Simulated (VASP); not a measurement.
# Cs2LiYCl6 (Fm-3m) in VASP: single point with r2SCAN

Aim: the single point of Cs2LiYCl6 with r2SCAN.

All numbers are computed with VASP 6.6.1; they aren't measurements. Logs are shortened: lines on timing, memory, paths and dates and some standing lists are left out, and cuts for length are marked.

## 1. The cell of the first run

Symmetry: Fm-3m, No. 225, cubic system. Conventional cell: a = 10.494 Å, b = 10.494 Å, c = 10.494 Å, α = 90.00°, β = 90.00°, γ = 90.00°. Within 4.9 Å of Cs (site symmetry -43m) lie 12 Cl at 3.71 Å and 4 Li at 4.54 Å and 4 Y at 4.54 Å. Within 3.4 Å of Li (site symmetry m-3m) lie 6 Cl at 2.61 Å. Y (site symmetry m-3m) has 6 Cl at 2.63 Å within 3.5 Å. Within 3.4 Å of Cl (site symmetry 4mm) lie 1 Li at 2.61 Å and 1 Y at 2.63 Å.

## 2. Single point, r2SCAN

POSCAR

```
Cs2LiYCl6
1.0
    0.0000000000      5.2470103486      5.2470103486
    5.2470103486      0.0000000000      5.2470103486
    5.2470103486      5.2470103486      0.0000000000
Cs Li Y Cl
2 1 1 6
Direct
    0.7500000000      0.7500000000      0.7500000000
    0.2500000000      0.2500000000      0.2500000000
    0.5000000000      0.5000000000      0.5000000000
    0.0000000000      0.0000000000      0.0000000000
    0.7489704225      0.2510295775      0.2510295775
    0.2510295775      0.2510295775      0.7489704225
    0.2510295775      0.7489704225      0.7489704225
    0.2510295775      0.7489704225      0.2510295775
    0.7489704225      0.2510295775      0.7489704225
    0.7489704225      0.7489704225      0.2510295775
```

INCAR.step1

```
PREC = Accurate
ENCUT = 520
ISMEAR = 0
SIGMA = 0.02
LREAL = False
LASPH = True
NELM = 80
NBANDS = 48
GGA = PE
ALGO = Normal
EDIFF = 1E-4
LWAVE = True
LCHARG = False
```

INCAR.step2

```
PREC = Accurate
ENCUT = 520
EDIFF = 1E-6
ISMEAR = 0
SIGMA = 0.02
LREAL = False
LASPH = True
NELM = 80
ALGO = Normal
ISIF = 2
LWAVE = False
LCHARG = True
METAGGA = R2SCAN
LMIXTAU = True
LELF = True
LVHAR = True
NBANDS = 48
ISTART = 1
```

KPOINTS

```
regular mesh
0
Gamma
  4 4 4
```

Potentials or basis: VASP PAW PBE potentials, release 64 (Cs_sv, Li_sv, Y_sv, Cl).

Run with:

```bash
cat potpaw_PBE.64/Cs_sv/POTCAR potpaw_PBE.64/Li_sv/POTCAR potpaw_PBE.64/Y_sv/POTCAR potpaw_PBE.64/Cl/POTCAR > POTCAR
cp INCAR.step1 INCAR
mpirun -np 1 vasp_std > vasp.out
cp INCAR.step2 INCAR
mpirun -np 1 vasp_std > vasp.out
```

OUTCAR:

```text
PREC = Accurate
   ENCUT = 520
   EDIFF = 1E-6
   ISMEAR = 0
   LREAL = False
   LASPH = True
   NELM = 80
   ISIF = 2
   METAGGA = R2SCAN
   ISTART = 1

 ion  position               nearest neighbor table
   1  0.750  0.750  0.750-
   2  0.250  0.250  0.250-
   3  0.500  0.500  0.500-   5 2.61   6 2.61   7 2.61   8 2.61   9 2.61  10 2.61
   4  0.000  0.000  0.000-   5 2.63   6 2.63   7 2.63   8 2.63   9 2.63  10 2.63
   5  0.749  0.251  0.251-   3 2.61   4 2.63
   6  0.251  0.251  0.749-   3 2.61   4 2.63
   7  0.251  0.749  0.749-   3 2.61   4 2.63
   8  0.251  0.749  0.251-   3 2.61   4 2.63
   9  0.749  0.251  0.749-   3 2.61   4 2.63
  10  0.749  0.749  0.251-   3 2.61   4 2.63

  LATTYP: Found a face centered cubic cell.
 ALAT       =    10.4940206972

  Lattice vectors:

 A1 = (   0.0000000000,   5.2470103486,   5.2470103486)
 A2 = (   5.2470103486,   0.0000000000,   5.2470103486)
 A3 = (   5.2470103486,   5.2470103486,   0.0000000000)

Analysis of symmetry for initial positions (statically):
=====================================================================
 Subroutine PRICEL returns:
 Original cell was already a primitive cell.

 Routine SETGRP: Setting up the symmetry group for a
 face centered cubic supercell.

 Subroutine GETGRP returns: Found 48 space group operations
 (whereof 48 operations were pure point group operations)
 out of a pool of 48 trial point group operations.

The static configuration has the point symmetry O_h .

Analysis of symmetry for dynamics (positions and initial velocities):
=====================================================================
 Subroutine PRICEL returns:
 Original cell was already a primitive cell.

 Routine SETGRP: Setting up the symmetry group for a
 face centered cubic supercell.

 Subroutine GETGRP returns: Found 48 space group operations
 (whereof 48 operations were pure point group operations)
 out of a pool of 48 trial point group operations.

The dynamic configuration has the point symmetry O_h .

 Subroutine INISYM returns: Found 48 space group operations
 (whereof 48 operations are pure point group operations),
 and found     1 'primitive' translations

----------------------------------------------------------------------------------------
[... 97 lines left out ...]
   NFREE  =      0    steps in history (QN), initial steepest desc. (CG)
   ISIF   =      2    stress and relaxation
   ISYM   =      2    0-nonsym 1-usesym 2-fastsym
   POTIM  = 0.5000    time-step for ionic-motion
   TEBEG  =    0.0;   TEEND  =   0.0 temperature during run
   PSTRESS=    0.0 pullay stress
   NELECT =      74.0000    total number of electrons
   NUPDOWN=      -1.0000    fix difference up-down
   EMIN   =  10.00;   EMAX   =-10.00  energy-range for DOS
   EFERMI =   0.00;   METHOD = LEGACY
   ISMEAR =     0;   SIGMA  =   0.02  broadening in eV -4-tet -1-fermi 0-gaus
   EFERMI_NEDOS =   21; number of points for ismear=-14 and -15
   IALGO  =     38    algorithm
   IMIX   =      4    mixing-type and parameters
     AMIX     =   0.40;   BMIX     =  1.00
     AMIX_MAG =   1.60;   BMIX_MAG =  1.00
  volume/ion in A,a.u.               =      28.89       194.97
  Fermi-wavevector in a.u.,A,eV,Ry     =   1.039673  1.964697 14.706812  1.080920
  Thomas-Fermi vector in A             =   2.174214
   LORBIT       =      0    0 simple, 1 ext, 2 COOP (PROOUT), +10 PAW based schemes
   METAGGA = R2SCAN    functional components
   LHFCALC =     F    Hartree Fock is set to
   AEXX    =    0.0000 exact exchange contribution
   IVDW    =     0    specifies the selected vdW correction
   LEPSILON=     F    determine dielectric tensor
   LRPA    =     F    only Hartree local field effects (RPA)
 non-spin polarized calculation
 Gauss-broadening in eV      SIGMA  =   0.02
  energy-cutoff  :      520.00
  volume of cell :      288.91
 maximum number of plane-waves:      7799
   NGX = 27   NGY = 27   NGZ = 27

 number of electron      74.0000000 magnetization

 Free energy of the ion-electron system (eV)
  ---------------------------------------------------
  ext. energy  EPLUGINS =         0.00000000
  ---------------------------------------------------
  free energy    TOTEN  =      -133.51330617 eV

  energy without entropy =     -133.51330617  energy(sigma->0) =     -133.51330617

 E-fermi :  -0.6071     XC(G=0):  -8.7104

 val. band max:       -0.7117913819   @ k =   0.0000   0.0000   0.0000
 cond. band min:       4.7787201878   @ k =   0.0000   0.0000   0.0000
 fundamental gap:      5.4905115697
 Fermi energy:        -0.6070541104

 k-point     1 :       0.0000    0.0000    0.0000
  band No.  band energies     occupation
      1     -45.9194      2.00000
      2     -42.6180      2.00000
      3     -22.0083      2.00000
      4     -22.0083      2.00000
      5     -22.0083      2.00000
      6     -19.9797      2.00000
[... 397 lines left out ...]
     47       8.0405      0.00000
     48       8.3465      0.00000

------------------------ aborting loop because EDIFF is reached ----------------------------------------

  FORCE on cell =-STRESS in cart. coord.  units (eV):
  Direction    XX          YY          ZZ          XY          YZ          ZX
  --------------------------------------------------------------------------------------
  -------------------------------------------------------------------------------------
  Total       -0.2115112     -0.2115112     -0.2115112     -0.0000000     -0.0000000     -0.0000000
  in kB       -1.1729463     -1.1729463     -1.1729463     -0.0000000     -0.0000000     -0.0000000
  external PRESSURE =      -1.1729463 kB  Pullay stress =       0.0000000 kB

 VOLUME and BASIS-vectors are now :
 -----------------------------------------------------------------------------
  energy-cutoff  :      520.00
  volume of cell :      288.91
      direct lattice vectors                 reciprocal lattice vectors
     0.000000000  5.247010349  5.247010349    -0.095292360  0.095292360  0.095292360
     5.247010349  0.000000000  5.247010349     0.095292360 -0.095292360  0.095292360
     5.247010349  5.247010349  0.000000000     0.095292360  0.095292360 -0.095292360

 POSITION                                       TOTAL-FORCE (eV/Angst)
 -----------------------------------------------------------------------------------
      7.87052      7.87052      7.87052        -0.000000     -0.000000     -0.000000
      2.62351      2.62351      2.62351        -0.000000     -0.000000      0.000000
      5.24701      5.24701      5.24701        -0.000000     -0.000000      0.000000
      0.00000      0.00000      0.00000        -0.000000     -0.000000     -0.000000
      2.63431      5.24701      5.24701         0.005395     -0.000000      0.000000
      5.24701      5.24701      2.63431        -0.000000     -0.000000      0.005395
      7.85971      5.24701      5.24701        -0.005395     -0.000000      0.000000
      5.24701      2.63431      5.24701        -0.000000      0.005395      0.000000
      5.24701      7.85971      5.24701        -0.000000     -0.005395      0.000000
      5.24701      5.24701      7.85971        -0.000000     -0.000000     -0.005395
 -----------------------------------------------------------------------------------
    total drift:                               -0.000000     -0.000000      0.000000

  FREE ENERGIE OF THE ION-ELECTRON SYSTEM (eV)
  ---------------------------------------------------
  free  energy   TOTEN  =      -133.5133061713 eV

  energy  without entropy=     -133.5133061713  energy(sigma->0) =     -133.51330617
```

OSZICAR.step1:

```text
N       E                     dE             d eps       ncg     rms          rms(c)
DAV:   1     0.553222884139E+03    0.55322E+03   -0.32509E+04   768   0.137E+03
DAV:   2     0.786097542964E+01   -0.54536E+03   -0.53146E+03  1024   0.280E+02
DAV:   3    -0.426172116813E+02   -0.50478E+02   -0.50325E+02  1032   0.871E+01
DAV:   4    -0.443809706362E+02   -0.17638E+01   -0.17583E+01  1248   0.153E+01
DAV:   5    -0.445273933073E+02   -0.14642E+00   -0.14641E+00  1224   0.228E+00    0.278E+01
DAV:   6    -0.425856060170E+02    0.19418E+01   -0.36117E+00   872   0.686E+00    0.219E+01
DAV:   7    -0.425401407697E+02    0.45465E-01   -0.26665E+00  1072   0.546E+00    0.914E+00
DAV:   8    -0.424948770704E+02    0.45264E-01   -0.82569E-01   848   0.323E+00    0.239E+00
DAV:   9    -0.424777261363E+02    0.17151E-01   -0.99458E-02   896   0.114E+00    0.590E-01
DAV:  10    -0.424782180681E+02   -0.49193E-03   -0.62529E-03  1080   0.278E-01    0.518E-01
DAV:  11    -0.424783804392E+02   -0.16237E-03   -0.24427E-03  1104   0.216E-01    0.249E-01
DAV:  12    -0.424784576865E+02   -0.77247E-04   -0.17657E-04   792   0.527E-02
   1 F= -.42478458E+02 E0= -.42478458E+02  d E =-.728512E-49
```

Run time: 26 min. Hardware: 1 thread of Intel Xeon 8259CL, shared host; peak memory 0.54 GiB.

What came out:

```yaml
Free_energy: -133.5133 eV
Largest_force: 0.005 eV/Å
Band_gap_on_the_k_mesh: 5.49 eV
```

Forces on the atoms (eV/Å):
```
Cs   0.000  0.000  0.000
Cs   0.000  0.000  0.000
Li   0.000  0.000  0.000
Y    0.000  0.000  0.000
Cl   0.005  0.000  0.000
Cl   0.000  0.000  0.005
Cl  -0.005  0.000  0.000
Cl   0.000  0.005  0.000
Cl   0.000 -0.005  0.000
Cl   0.000  0.000 -0.005
```

Levels at points of the mesh, in eV from the valence-band top:
| k point | band 34 | band 35 | band 36 | band 37 | band 38 | band 39 | band 40 | band 41 |
| --- | --- | --- | --- | --- | --- | --- | --- | --- |
| (0.00, 0.00, 0.00) | -0.22 | 0.00 | 0.00 | 0.00 | 5.49 | 5.49 | 5.49 | 6.53 |
| (0.50, 0.00, 0.00) | -0.35 | -0.30 | -0.28 | -0.28 | 5.70 | 5.77 | 5.77 | 7.64 |
| (0.50, 0.50, 0.00) | -0.72 | -0.45 | -0.45 | -0.02 | 5.62 | 6.05 | 6.05 | 7.05 |

Caveat: the cutoff is under 1.25 times the usual one of these potentials, so pressure, stress and relaxed cells hold a basis-set (Pulay) error; the PAW data sets were made with another functional, which shifts forces and pressure a little; spin-orbit coupling is left out, which moves the levels of the heavy elements. A k mesh can miss the band edges.
